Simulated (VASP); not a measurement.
# YCu (Pm-3m) in VASP: notebook, part 2 of 2

VASP 6.6.1. Earlier steps stand in the parts before.

## 4. Single point, PBE (Cu replaced by Zn, lengths x 0.981, strained and moved within the space group)

INCAR

```
SYSTEM = YZn
PREC = Accurate
ENCUT = 520
EDIFF = 1E-6
ISMEAR = 0
SIGMA = 0.1
LREAL = .FALSE.
LASPH = .TRUE.
NELM = 100
ALGO = Normal
ISIF = 2
LWAVE = .FALSE.
LCHARG = .FALSE.
GGA = PE
NBANDS = 18
```

KPOINTS

```
Automatic mesh
0
G
  6 6 6
  0 0 0
```

POSCAR

```
YZn
1.0
    3.3073772141      0.0000000000      0.0000000000
    0.0000000000      3.3073772141      0.0000000000
    0.0000000000      0.0000000000      3.3073772141
Y Zn
1 1
Direct
    0.0000000000      0.0000000000      0.0000000000
    0.5000000000      0.5000000000      0.5000000000
```

Potentials or basis: VASP PAW PBE potentials, release 64 (Y_sv, Zn).

Launch:

```bash
> cat potpaw_PBE.64/Y_sv/POTCAR potpaw_PBE.64/Zn/POTCAR > POTCAR
> mpirun -np 1 vasp_std > vasp.out
```

OUTCAR:

```text
SYSTEM = YZn
   PREC = Accurate
   ENCUT = 520
   EDIFF = 1E-6
   ISMEAR = 0
   LREAL = .FALSE.
   LASPH = .TRUE.
   NELM = 100
   ISIF = 2
   GGA = PE

 ion  position               nearest neighbor table
   1  0.000  0.000  0.000-   2 2.86   2 2.86   2 2.86   2 2.86   2 2.86   2 2.86   2 2.86   2 2.86

   2  0.500  0.500  0.500-   1 2.86   1 2.86   1 2.86   1 2.86   1 2.86   1 2.86   1 2.86   1 2.86

  LATTYP: Found a simple cubic cell.
 ALAT       =     3.3073772141

  Lattice vectors:

 A1 = (   3.3073772141,   0.0000000000,   0.0000000000)
 A2 = (   0.0000000000,   3.3073772141,   0.0000000000)
 A3 = (   0.0000000000,   0.0000000000,   3.3073772141)

Analysis of symmetry for initial positions (statically):
=====================================================================
 Subroutine PRICEL returns:
 Original cell was already a primitive cell.

 Routine SETGRP: Setting up the symmetry group for a
 simple cubic supercell.

 Subroutine GETGRP returns: Found 48 space group operations
 (whereof 48 operations were pure point group operations)
 out of a pool of 48 trial point group operations.

The static configuration has the point symmetry O_h .

Analysis of symmetry for dynamics (positions and initial velocities):
=====================================================================
 Subroutine PRICEL returns:
 Original cell was already a primitive cell.

 Routine SETGRP: Setting up the symmetry group for a
 simple cubic supercell.

 Subroutine GETGRP returns: Found 48 space group operations
 (whereof 48 operations were pure point group operations)
 out of a pool of 48 trial point group operations.

The dynamic configuration has the point symmetry O_h .

 Subroutine INISYM returns: Found 48 space group operations
 (whereof 48 operations are pure point group operations),
 and found     1 'primitive' translations

----------------------------------------------------------------------------------------

                                     Primitive cell

  volume of cell :      36.1786

  direct lattice vectors                    reciprocal lattice vectors
     3.307377214  0.000000000  0.000000000     0.302354384  0.000000000  0.000000000
     0.000000000  3.307377214  0.000000000     0.000000000  0.302354384  0.000000000
     0.000000000  0.000000000  3.307377214     0.000000000  0.000000000  0.302354384

  length of vectors
     3.307377214  3.307377214  3.307377214     0.302354384  0.302354384  0.302354384

  position of ions in fractional coordinates (direct lattice)
     0.000000000  0.000000000  0.000000000
     0.500000000  0.500000000  0.500000000

  ion indices of the primitive-cell ions
   primitive index   ion index
                 1           1
                 2           2

----------------------------------------------------------------------------------------

 KPOINTS: Automatic mesh

Automatic generation of k-mesh.
 Grid dimensions read from file:
 generate k-points for:    6    6    6

 Generating k-lattice:

  Cartesian coordinates                     Fractional coordinates (reciprocal lattice)
     0.050392397  0.000000000  0.000000000     0.166666667  0.000000000  0.000000000
     0.000000000  0.050392397  0.000000000     0.000000000  0.166666667  0.000000000
     0.000000000  0.000000000  0.050392397     0.000000000  0.000000000  0.166666667

  Length of vectors
     0.050392397  0.050392397  0.050392397

  Shift w.r.t. Gamma in fractional coordinates (k-lattice)
     0.000000000  0.000000000  0.000000000

 Subroutine IBZKPT returns following result:
 ===========================================

 Found     20 irreducible k-points:

 Following reciprocal coordinates:
            Coordinates               Weight
  0.000000  0.000000  0.000000      1.000000
  0.166667  0.000000  0.000000      6.000000
  0.333333  0.000000  0.000000      6.000000
  0.500000  0.000000  0.000000      3.000000
  0.166667  0.166667  0.000000     12.000000
  0.333333  0.166667  0.000000     24.000000
[... 12 lines left out ...]
  0.500000  0.500000  0.333333      6.000000
  0.500000  0.500000  0.500000      1.000000
   k-points           NKPTS =     20   k-points in BZ     NKDIM =     20   number of bands    NBANDS=     18
   number of dos      NEDOS =    301   number of ions     NIONS =      2
   total plane-waves  NPLWV =  21952
   dimension x,y,z NGX =    28 NGY =   28 NGZ =   28
   dimension x,y,z NGXF=    56 NGYF=   56 NGZF=   56
   ions per type =               1   1
   NGX,Y,Z   is equivalent  to a cutoff of  14.07, 14.07, 14.07 a.u.
   NGXF,Y,Z  is equivalent  to a cutoff of  28.15, 28.15, 28.15 a.u.
 SYSTEM =  YZn
   PREC   = accura    normal or accurate (medium, high low for compatibility)
   ISTART =      0    job   : 0-new  1-cont  2-samecut
   ICHARG =      2    charge: 1-file 2-atom 10-const
   ISPIN  =      1    spin polarized calculation?
   LNONCOLLINEAR =      F non collinear calculations
   LSORBIT =      F    spin-orbit coupling
   LASPH  =      T    aspherical Exc in radial PAW
   ENCUT  =  520.0 eV  38.22 Ry    6.18 a.u.   6.15  6.15  6.15*2*pi/ulx,y,z
   NELM   =    100;   NELMIN=  2; NELMDL= -5     # of ELM steps
   EDIFF  = 0.1E-05   stopping-criterion for ELM
   LREAL  =      F    real-space projection
   EDIFFG = 0.1E-04   stopping-criterion for IOM
   NSW    =      0    number of steps for IOM
   IBRION =     -1    ionic relax: 0-MD 1-quasi-New 2-CG
   NFREE  =      0    steps in history (QN), initial steepest desc. (CG)
   ISIF   =      2    stress and relaxation
   ISYM   =      2    0-nonsym 1-usesym 2-fastsym
   POTIM  = 0.5000    time-step for ionic-motion
   TEBEG  =    0.0;   TEEND  =   0.0 temperature during run
   PSTRESS=    0.0 pullay stress
   NELECT =      23.0000    total number of electrons
   NUPDOWN=      -1.0000    fix difference up-down
   EMIN   =  10.00;   EMAX   =-10.00  energy-range for DOS
   EFERMI =   0.00;   METHOD = LEGACY
   ISMEAR =     0;   SIGMA  =   0.10  broadening in eV -4-tet -1-fermi 0-gaus
   EFERMI_NEDOS =   21; number of points for ismear=-14 and -15
   IALGO  =     38    algorithm
   IMIX   =      4    mixing-type and parameters
     AMIX     =   0.40;   BMIX     =  1.00
     AMIX_MAG =   1.60;   BMIX_MAG =  1.00
  volume/ion in A,a.u.               =      18.09       122.07
  Fermi-wavevector in a.u.,A,eV,Ry     =   1.407668  2.660108 26.960359  1.981530
  Thomas-Fermi vector in A             =   2.529904
   LORBIT       =      0    0 simple, 1 ext, 2 COOP (PROOUT), +10 PAW based schemes
   GGA     = PE    functional components
   LHFCALC =     F    Hartree Fock is set to
   AEXX    =    0.0000 exact exchange contribution
   IVDW    =     0    specifies the selected vdW correction
   LEPSILON=     F    determine dielectric tensor
   LRPA    =     F    only Hartree local field effects (RPA)
 non-spin polarized calculation
 Gauss-broadening in eV      SIGMA  =   0.10
  energy-cutoff  :      520.00
  volume of cell :       36.18
 maximum number of plane-waves:       992
 NGX is ok and might be reduce to    28
   NGX = 13   NGY = 13   NGZ = 13

 number of electron      23.0000006 magnetization

 Free energy of the ion-electron system (eV)
  ---------------------------------------------------
  ext. energy  EPLUGINS =         0.00000000
  ---------------------------------------------------
  free energy    TOTEN  =        -7.73226467 eV

  energy without entropy =       -7.71862640  energy(sigma->0) =       -7.72544554

 E-fermi :   4.6256     XC(G=0): -11.4284

 val. band max:        4.6029726182   @ k =   0.5000   0.5000   0.5000
 cond. band min:       4.6787872218   @ k =   0.3333   0.0000   0.0000
 fundamental gap:      0.0758146036
 Fermi energy:         4.6255592959

 k-point     1 :       0.0000    0.0000    0.0000
  band No.  band energies     occupation
      1     -37.5198      2.00000
      2     -17.3079      2.00000
      3     -17.3079      2.00000
      4     -17.3079      2.00000
      5      -3.3268      2.00000
      6      -3.1076      2.00000
[... 10 lines left out ...]
     17      10.2630      0.00000
     18      10.2630      0.00000
[... 379 lines left out ...]
 k-point    20 :       0.5000    0.5000    0.5000
  band No.  band energies     occupation
      1     -37.3333      2.00000
      2     -17.8203      2.00000
      3     -17.8203      2.00000
      4     -17.8203      2.00000
      5      -2.8391      2.00000
      6      -2.8391      2.00000
[... 10 lines left out ...]
     17      11.8920      0.00000
     18      11.8920      0.00000

------------------------ aborting loop because EDIFF is reached ----------------------------------------

  FORCE on cell =-STRESS in cart. coord.  units (eV):
  Direction    XX          YY          ZZ          XY          YZ          ZX
  --------------------------------------------------------------------------------------
  -------------------------------------------------------------------------------------
  Total        5.0463260      5.0463260      5.0463260      0.0000000     -0.0000000      0.0000000
  in kB      223.4779606    223.4779606    223.4779606      0.0000000     -0.0000000      0.0000000
  external PRESSURE =     223.4779606 kB  Pullay stress =       0.0000000 kB

 VOLUME and BASIS-vectors are now :
 -----------------------------------------------------------------------------
  energy-cutoff  :      520.00
  volume of cell :       36.18
      direct lattice vectors                 reciprocal lattice vectors
     3.307377214  0.000000000  0.000000000     0.302354384  0.000000000  0.000000000
     0.000000000  3.307377214  0.000000000     0.000000000  0.302354384  0.000000000
     0.000000000  0.000000000  3.307377214     0.000000000  0.000000000  0.302354384

 POSITION                                       TOTAL-FORCE (eV/Angst)
 -----------------------------------------------------------------------------------
      0.00000      0.00000      0.00000         0.000000      0.000000      0.000000
      1.65369      1.65369      1.65369         0.000000      0.000000      0.000000
 -----------------------------------------------------------------------------------
    total drift:                                0.000000      0.000000      0.000000

  FREE ENERGIE OF THE ION-ELECTRON SYSTEM (eV)
  ---------------------------------------------------
  free  energy   TOTEN  =        -7.7322646713 eV

  energy  without entropy=       -7.7186264007  energy(sigma->0) =       -7.72544554
```

stdout:

```text
POSCAR found type information on POSCAR Y Zn
 POSCAR found :  2 types and       2 ions
 scaLAPACK will be used
 LDA part: xc-table for (Slater+PW92), standard interpolation
 POSCAR, INCAR and KPOINTS ok, starting setup
 FFT: planning ... GRIDC
 FFT: planning ... GRID_SOFT
 FFT: planning ... GRID
 WAVECAR not read
 entering main loop
```

It took 9.8 s on 1 thread of AMD EPYC 9R45 (Zen 5), shared host; peak memory 0.14 GiB.

Results:

| Quantity | Value |
| --- | --- |
| Free energy | -7.7323 eV |
| Pressure | 22.3 GPa |
| Band gap on the k mesh | none (metal or under the smearing width) |

Levels at points of the mesh, in eV from the Fermi level:
```tsv
k point	band 10	band 11	band 12	band 13	band 14	band 15
(0.00, 0.00, 0.00)	-7.37	-0.27	-0.27	5.30	5.30	5.30
(0.50, 0.00, 0.00)	-4.11	-3.88	0.19	1.49	1.49	5.44
(0.50, 0.50, 0.00)	-4.57	0.06	0.06	0.33	3.34	3.34
(0.50, 0.50, 0.50)	-2.67	-2.67	-2.67	-0.02	6.84	6.84
```

Caveat: so large a pressure means that the cell lies far from this level's equilibrium, or that cutoff or potentials fall short.

## 5. Single point, PBE (one atom moved)

INCAR

```
PREC = Accurate
ENCUT = 520
EDIFF = 1E-6
ISMEAR = 0
SIGMA = 0.1
LREAL = F
LASPH = T
NELM = 100
ALGO = Fast
ISIF = 2
LWAVE = F
LCHARG = F
GGA = PE
NBANDS = 18
```

KPOINTS

```
Automatic mesh
0
Gamma
  10 10 10
```

POSCAR

```
YCu
1.0
    3.4581153900      0.0000000000      0.0000000000
    0.0000000000      3.4581153900      0.0000000000
    0.0000000000      0.0000000000      3.4581153900
Y Cu
1 1
Direct
    0.0000000000      0.0000000000      0.0000000000
    0.4827131275      0.5954710768      0.5484338957
```

Potentials or basis: VASP PAW PBE potentials, release 64 (Y_sv, Cu).

Launch:

```bash
> cat potpaw_PBE.64/Y_sv/POTCAR potpaw_PBE.64/Cu/POTCAR > POTCAR
> mpirun -np 1 vasp_std > vasp.out
```

It took 5.9 min on 1 thread of AMD EPYC 9R45 (Zen 5), shared host; peak memory 0.49 GiB.

Results (log left out):

```yaml
Free_energy: -10.4461 eV
Pressure: 4.3 GPa
Largest_force: 1.238 eV/Å
Band_gap_on_the_k_mesh: none (metal or under the smearing width)
```

Forces on the atoms (eV/Å):
```
Y   -0.228  1.053  0.609
Cu   0.228 -1.053 -0.609
```

Stress tensor (GPa, compression positive):
```
 4.89 -0.79 -0.47
-0.79  3.50  2.10
-0.47  2.10  4.48
```

Levels at points of the mesh, in eV from the Fermi level:
```
           k point  band 8  band 9  band 10  band 11  band 12  band 13  band 14  band 15
(0.00, 0.00, 0.00)   -3.07   -2.95    -2.95     0.21     0.52     4.66     4.67     4.80
(0.50, 0.00, 0.00)   -3.10   -2.98    -2.95    -2.14     0.60     1.87     2.12     4.91
(0.00, 0.50, 0.00)   -3.04   -2.99    -2.97    -2.06     0.57     1.88     1.95     4.87
(0.00, 0.00, 0.50)   -3.09   -3.00    -2.95    -2.12     0.58     1.85     2.11     4.90
(0.50, 0.50, 0.00)   -3.24   -2.72    -2.09     0.26     0.68     1.44     3.29     3.43
(0.00, 0.50, 0.50)   -3.25   -2.71    -2.05     0.21     0.69     1.52     3.29     3.46
(0.50, 0.00, 0.50)   -3.18   -2.73    -2.22     0.47     0.68     1.08     3.30     3.33
(0.50, 0.50, 0.50)   -2.72   -2.69    -1.72    -1.56    -1.52     1.81     6.14     6.25
```

Caveat: forces of over 1 eV/Å show positions far from the minimum, so gaps and moduli don't describe the material at rest.

## 6. Overview

```tsv
potentials or basis	cell	k mesh	gap on the mesh (eV)	pressure (GPa)
VASP PAW PBE potentials, release 64 (Y_sv, Cu)	strained and moved within a subgroup	12 × 12 × 12	none	0.3
VASP PAW PBE potentials, release 64 (Y_sv, Zn)	Cu replaced by Zn, lengths x 0.981, strained and moved within the space group	6 × 6 × 6	none	22.3
VASP PAW PBE potentials, release 64 (Y_sv, Cu)	one atom moved	10 × 10 × 10	none	4.3
```

Alike in all rows: task single point; level PBE; no spin polarisation; cutoff (eV) 520; smearing gaussian 0.1 eV.

Caveats: so large a pressure means that the cell lies far from this level's equilibrium, or that cutoff or potentials fall short (some runs); forces of over 1 eV/Å show positions far from the minimum, so gaps and moduli don't describe the material at rest (some runs).

Absolute energies hang on the potentials; compare differences alone.
